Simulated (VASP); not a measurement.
# SrTl in VASP: further runs, part 2 of 2

VASP 6.6.1. The steps go on from the part before.

### 5 Single point, PBEsol (strain +0.015 along x and y, +0.015 along z)

INCAR

```
SYSTEM = SrTl
PREC = Accurate ; ENCUT = 520
EDIFF = 1E-7 ; ISMEAR = 0
SIGMA = 0.15 ; LREAL = .False.
LASPH = .True. ; NELM = 100
ALGO = Normal ; ISIF = 2
LWAVE = .False. ; LCHARG = .False.
GGA = PS ; NBANDS = 18
```

KPOINTS

```
regular mesh
0
Gamma
  12 12 12
  0 0 0
```

POSCAR

```
SrTl
1.0
    4.0924800000      0.0000000000      0.0000000000
    0.0000000000      4.0924800000      0.0000000000
    0.0000000000      0.0000000000      4.0924800000
Sr Tl
1 1
Direct
    0.0000000000      0.0000000000      0.0000000000
    0.5000000000      0.5000000000      0.5000000000
```

Potentials or basis: VASP PAW PBE potentials, release 64 (Sr_sv, Tl_d).

Run with:

```console
> cat potpaw_PBE.64/Sr_sv/POTCAR potpaw_PBE.64/Tl_d/POTCAR > POTCAR
> mpirun -np 1 vasp_std > vasp.out
```

OUTCAR:

```text
SYSTEM = SrTl
   PREC = Accurate
   ENCUT = 520
   EDIFF = 1E-7
   ISMEAR = 0
   LREAL = .False.
   LASPH = .True.
   NELM = 100
   ISIF = 2
   GGA = PS

 ion  position               nearest neighbor table
   1  0.000  0.000  0.000-   2 3.54   2 3.54   2 3.54   2 3.54   2 3.54   2 3.54   2 3.54   2 3.54

   2  0.500  0.500  0.500-   1 3.54   1 3.54   1 3.54   1 3.54   1 3.54   1 3.54   1 3.54   1 3.54

  LATTYP: Found a simple cubic cell.
 ALAT       =     4.0924800000

  Lattice vectors:

 A1 = (   4.0924800000,   0.0000000000,   0.0000000000)
 A2 = (   0.0000000000,   4.0924800000,   0.0000000000)
 A3 = (   0.0000000000,   0.0000000000,   4.0924800000)

Analysis of symmetry for initial positions (statically):
=====================================================================
 Subroutine PRICEL returns:
 Original cell was already a primitive cell.

 Routine SETGRP: Setting up the symmetry group for a
 simple cubic supercell.

 Subroutine GETGRP returns: Found 48 space group operations
 (whereof 48 operations were pure point group operations)
 out of a pool of 48 trial point group operations.

[... 156 lines left out ...]
  ext. energy  EPLUGINS =         0.00000000
  ---------------------------------------------------
  free energy    TOTEN  =        -5.39986970 eV

  energy without entropy =       -5.38187391  energy(sigma->0) =       -5.39087180

 E-fermi :   4.0214     XC(G=0):  -9.2605

 val. band max:        3.9771061834   @ k =   0.3333   0.2500   0.0833
 cond. band min:       4.0303667833   @ k =   0.1667   0.1667   0.0000
 fundamental gap:      0.0532606000
 Fermi energy:         4.0213625696

 k-point     1 :       0.0000    0.0000    0.0000
  band No.  band energies     occupation
      1     -31.7964      2.00000
      2     -13.7640      2.00000
      3     -13.7640      2.00000
      4     -13.7640      2.00000
      5      -7.3549      2.00000
      6      -7.3549      2.00000
[... 481 lines left out ...]
      5      -7.3361      2.00000
      6      -7.2939      2.00000
[... 10 lines left out ...]
     17       9.4532      0.00000
     18      10.0287      0.00000

 [... further k-points ...]
[... 5 lines left out ...]
  --------------------------------------------------------------------------------------
  -------------------------------------------------------------------------------------
  Total       -0.6180333     -0.6180333     -0.6180333     -0.0000000      0.0000000     -0.0000000
  in kB      -14.4465043    -14.4465043    -14.4465043     -0.0000000      0.0000000     -0.0000000
  external PRESSURE =     -14.4465043 kB  Pullay stress =       0.0000000 kB

 VOLUME and BASIS-vectors are now :
 -----------------------------------------------------------------------------
  energy-cutoff  :      520.00
  volume of cell :       68.54
      direct lattice vectors                 reciprocal lattice vectors
     4.092480000  0.000000000  0.000000000     0.244350614  0.000000000  0.000000000
     0.000000000  4.092480000  0.000000000     0.000000000  0.244350614  0.000000000
     0.000000000  0.000000000  4.092480000     0.000000000  0.000000000  0.244350614

 POSITION                                       TOTAL-FORCE (eV/Angst)
 -----------------------------------------------------------------------------------
      0.00000      0.00000      0.00000         0.000000      0.000000      0.000000
      2.04624      2.04624      2.04624         0.000000      0.000000      0.000000
 -----------------------------------------------------------------------------------
    total drift:                                0.000000      0.000000      0.000000

  FREE ENERGIE OF THE ION-ELECTRON SYSTEM (eV)
  ---------------------------------------------------
  free  energy   TOTEN  =        -5.3998696952 eV

  energy  without entropy=       -5.3818739061  energy(sigma->0) =       -5.39087180
```

OSZICAR:

```text
N       E                     dE             d eps       ncg     rms          rms(c)
DAV:   1     0.108880408505E+03    0.10888E+03   -0.11672E+04  3032   0.116E+03
DAV:   2    -0.208299191588E+01   -0.11096E+03   -0.10912E+03  3486   0.252E+02
DAV:   3    -0.543664630472E+01   -0.33537E+01   -0.33385E+01  4904   0.343E+01
DAV:   4    -0.548285754766E+01   -0.46211E-01   -0.46113E-01  3730   0.346E+00
DAV:   5    -0.548374870465E+01   -0.89116E-03   -0.89074E-03  4156   0.424E-01    0.162E+01
DAV:   6    -0.541379142713E+01    0.69957E-01   -0.15772E-01  3328   0.278E+00    0.901E+00
DAV:   7    -0.540117913985E+01    0.12612E-01   -0.73964E-02  3480   0.222E+00    0.779E-01
DAV:   8    -0.539974674985E+01    0.14324E-02   -0.13479E-02  4468   0.685E-01    0.120E-01
DAV:   9    -0.539983083836E+01   -0.84089E-04   -0.31796E-04  3458   0.968E-02    0.695E-02
DAV:  10    -0.539986913080E+01   -0.38292E-04   -0.27793E-05  4026   0.362E-02    0.195E-02
DAV:  11    -0.539986963226E+01   -0.50146E-06   -0.90585E-07  4210   0.693E-03    0.401E-03
DAV:  12    -0.539986969522E+01   -0.62964E-07   -0.58500E-07  4850   0.355E-03
   1 F= -.53998697E+01 E0= -.53908718E+01  d E =-.179958E-01
```

Run time: 28 s. Hardware: 1 thread of Intel Xeon 6975P-C (Granite Rapids), shared host; peak memory 0.24 GiB.

Results:

```yaml
Free_energy: -5.3999 eV
Pressure: -1.4 GPa
Band_gap_on_the_k_mesh: zero (an odd number of electrons rules out a gap without spin polarisation)
```

Caveat: the cell differs from its parent crystal (strain +0.015 along x and y, +0.015 along z); the PAW data sets were made with another functional, which shifts forces and pressure a little; spin-orbit coupling is left out, which moves the levels of the heavy elements.

### 6 Single point, PBEsol (strain +0.030 along x and y, +0.030 along z)

INCAR

```
SYSTEM = SrTl
PREC = Accurate
ENCUT = 520
EDIFF = 1E-6
ISMEAR = 0
SIGMA = 0.15
LREAL = .False.
LASPH = .True.
NELM = 60
ALGO = Fast
ISIF = 2
LWAVE = .False.
LCHARG = .False.
GGA = PS
NBANDS = 18
```

KPOINTS is that of step 5.

POSCAR

```
SrTl
1.0
    4.1529600000      0.0000000000      0.0000000000
    0.0000000000      4.1529600000      0.0000000000
    0.0000000000      0.0000000000      4.1529600000
Sr Tl
1 1
Direct
    0.0000000000      0.0000000000      0.0000000000
    0.5000000000      0.5000000000      0.5000000000
```

Potentials or basis: VASP PAW PBE potentials, release 64 (Sr_sv, Tl_d).

Run with:

```console
> cat potpaw_PBE.64/Sr_sv/POTCAR potpaw_PBE.64/Tl_d/POTCAR > POTCAR
> mpirun -np 1 vasp_std > vasp.out
```

OUTCAR:

```text
SYSTEM = SrTl
   PREC = Accurate
   ENCUT = 520
   EDIFF = 1E-6
   ISMEAR = 0
   LREAL = .False.
   LASPH = .True.
   NELM = 60
   ISIF = 2
   GGA = PS

 ion  position               nearest neighbor table
   1  0.000  0.000  0.000-   2 3.60   2 3.60   2 3.60   2 3.60   2 3.60   2 3.60   2 3.60   2 3.60

   2  0.500  0.500  0.500-   1 3.60   1 3.60   1 3.60   1 3.60   1 3.60   1 3.60   1 3.60   1 3.60

  LATTYP: Found a simple cubic cell.
 ALAT       =     4.1529600000

  Lattice vectors:

 A1 = (   4.1529600000,   0.0000000000,   0.0000000000)
 A2 = (   0.0000000000,   4.1529600000,   0.0000000000)
 A3 = (   0.0000000000,   0.0000000000,   4.1529600000)

Analysis of symmetry for initial positions (statically):
=====================================================================
 Subroutine PRICEL returns:
 Original cell was already a primitive cell.

 Routine SETGRP: Setting up the symmetry group for a
 simple cubic supercell.

 Subroutine GETGRP returns: Found 48 space group operations
 (whereof 48 operations were pure point group operations)
 out of a pool of 48 trial point group operations.

[... 158 lines left out ...]
  ext. energy  EPLUGINS =         0.00000000
  ---------------------------------------------------
  free energy    TOTEN  =        -5.36375597 eV

  energy without entropy =       -5.34470353  energy(sigma->0) =       -5.35422975

 E-fermi :   3.7394     XC(G=0):  -9.0761

 val. band max:        3.7160442127   @ k =   0.1667   0.1667   0.0000
 cond. band min:       3.7631753003   @ k =   0.4167   0.3333   0.3333
 fundamental gap:      0.0471310876
 Fermi energy:         3.7393957843

 k-point     1 :       0.0000    0.0000    0.0000
  band No.  band energies     occupation
      1     -32.1793      2.00000
      2     -14.1436      2.00000
      3     -14.1436      2.00000
      4     -14.1436      2.00000
      5      -7.5934      2.00000
      6      -7.5934      2.00000
[... 481 lines left out ...]
      5      -7.5801      2.00000
      6      -7.5412      2.00000
[... 10 lines left out ...]
     17       9.0075      0.00000
     18       9.5347      0.00000

 [... further k-points ...]
[... 5 lines left out ...]
  --------------------------------------------------------------------------------------
  -------------------------------------------------------------------------------------
  Total       -1.0504739     -1.0504739     -1.0504739      0.0000000     -0.0000000      0.0000000
  in kB      -23.4975507    -23.4975507    -23.4975507      0.0000000     -0.0000000      0.0000000
  external PRESSURE =     -23.4975507 kB  Pullay stress =       0.0000000 kB

 VOLUME and BASIS-vectors are now :
 -----------------------------------------------------------------------------
  energy-cutoff  :      520.00
  volume of cell :       71.63
      direct lattice vectors                 reciprocal lattice vectors
     4.152960000  0.000000000  0.000000000     0.240792110  0.000000000  0.000000000
     0.000000000  4.152960000  0.000000000     0.000000000  0.240792110  0.000000000
     0.000000000  0.000000000  4.152960000     0.000000000  0.000000000  0.240792110

 POSITION                                       TOTAL-FORCE (eV/Angst)
 -----------------------------------------------------------------------------------
      0.00000      0.00000      0.00000         0.000000      0.000000      0.000000
      2.07648      2.07648      2.07648         0.000000      0.000000      0.000000
 -----------------------------------------------------------------------------------
    total drift:                                0.000000      0.000000     -0.000000

  FREE ENERGIE OF THE ION-ELECTRON SYSTEM (eV)
  ---------------------------------------------------
  free  energy   TOTEN  =        -5.3637559654 eV

  energy  without entropy=       -5.3447035348  energy(sigma->0) =       -5.35422975
```

OSZICAR:

```text
N       E                     dE             d eps       ncg     rms          rms(c)
DAV:   1     0.108049449529E+03    0.10805E+03   -0.11481E+04  3024   0.115E+03
DAV:   2    -0.186022756663E+01   -0.10991E+03   -0.10819E+03  3378   0.248E+02
DAV:   3    -0.537422625635E+01   -0.35140E+01   -0.34846E+01  4886   0.346E+01
DAV:   4    -0.543441309451E+01   -0.60187E-01   -0.60055E-01  3866   0.360E+00
DAV:   5    -0.543534780942E+01   -0.93471E-03   -0.93442E-03  4190   0.426E-01    0.152E+01
RMM:   6    -0.537565361818E+01    0.59694E-01   -0.12418E-01  3192   0.245E+00    0.856E+00
RMM:   7    -0.536470917045E+01    0.10944E-01   -0.86468E-02  3381   0.248E+00    0.692E-01
RMM:   8    -0.536338113353E+01    0.13280E-02   -0.18426E-02  3845   0.874E-01    0.130E-01
RMM:   9    -0.536364637181E+01   -0.26524E-03   -0.27234E-03  4416   0.229E-01    0.902E-02
RMM:  10    -0.536373521833E+01   -0.88847E-04   -0.60216E-04  4916   0.920E-02    0.557E-02
RMM:  11    -0.536374669810E+01   -0.11480E-04   -0.13197E-04  4295   0.586E-02    0.239E-02
RMM:  12    -0.536375249428E+01   -0.57962E-05   -0.56727E-05  4314   0.268E-02    0.742E-03
RMM:  13    -0.536375437801E+01   -0.18837E-05   -0.17189E-05  3789   0.160E-02    0.468E-03
RMM:  14    -0.536375552962E+01   -0.11516E-05   -0.70226E-06  3310   0.940E-03    0.274E-03
RMM:  15    -0.536375596536E+01   -0.43573E-06   -0.28640E-06  2666   0.604E-03
   1 F= -.53637560E+01 E0= -.53542298E+01  d E =-.190524E-01
```

Wall time 30 s (1 thread of Intel Xeon 6975P-C (Granite Rapids), shared host); peak memory 0.25 GiB.

Results:

| Quantity | Value |
| --- | --- |
| Free energy | -5.3638 eV |
| Pressure | -2.3 GPa |
| Band gap on the k mesh | zero (an odd number of electrons rules out a gap without spin polarisation) |

Levels at points of the mesh, in eV from the Fermi level:
```
           k point  band 10  band 11  band 12  band 13  band 14  band 15
(0.00, 0.00, 0.00)    -7.60     1.25     1.25     2.65     2.65     2.65
(0.50, 0.00, 0.00)    -6.29    -2.81     1.59     1.59     1.64     4.81
(0.50, 0.50, 0.00)    -5.87    -0.81    -0.81     0.84     3.54     3.54
(0.50, 0.50, 0.50)    -4.79    -1.25    -1.25    -1.25     3.94     3.94
```

Caveat: the cell differs from its parent crystal (strain +0.030 along x and y, +0.030 along z); the PAW data sets were made with another functional, which shifts forces and pressure a little; spin-orbit coupling is left out, which moves the levels of the heavy elements.

### 7 Overview

```tsv
cell	gap on the mesh (eV)	pressure (GPa)
a = 4.092, b = 4.092, c = 3.972 Å, 2 atoms	none	-0.7
a = 3.911 Å, 2 atoms	none	3.0
a = 3.972 Å, 2 atoms	none	1.2
a = 4.092 Å, 2 atoms	none	-1.4
a = 4.153 Å, 2 atoms	none	-2.3
```

Alike in all rows: task single point; level PBEsol; potentials or basis VASP PAW PBE potentials, release 64 (Sr_sv, Tl_d); no spin polarisation; k mesh 12 × 12 × 12; cutoff (eV) 520; smearing gaussian 0.15 eV.

Caveats: the PAW data sets were made with another functional, which shifts forces and pressure a little; spin-orbit coupling is left out, which moves the levels of the heavy elements.

Absolute energies hang on the potentials; compare differences alone.

The gap in the log of VASP goes by the Fermi energy; the results here count the filled bands.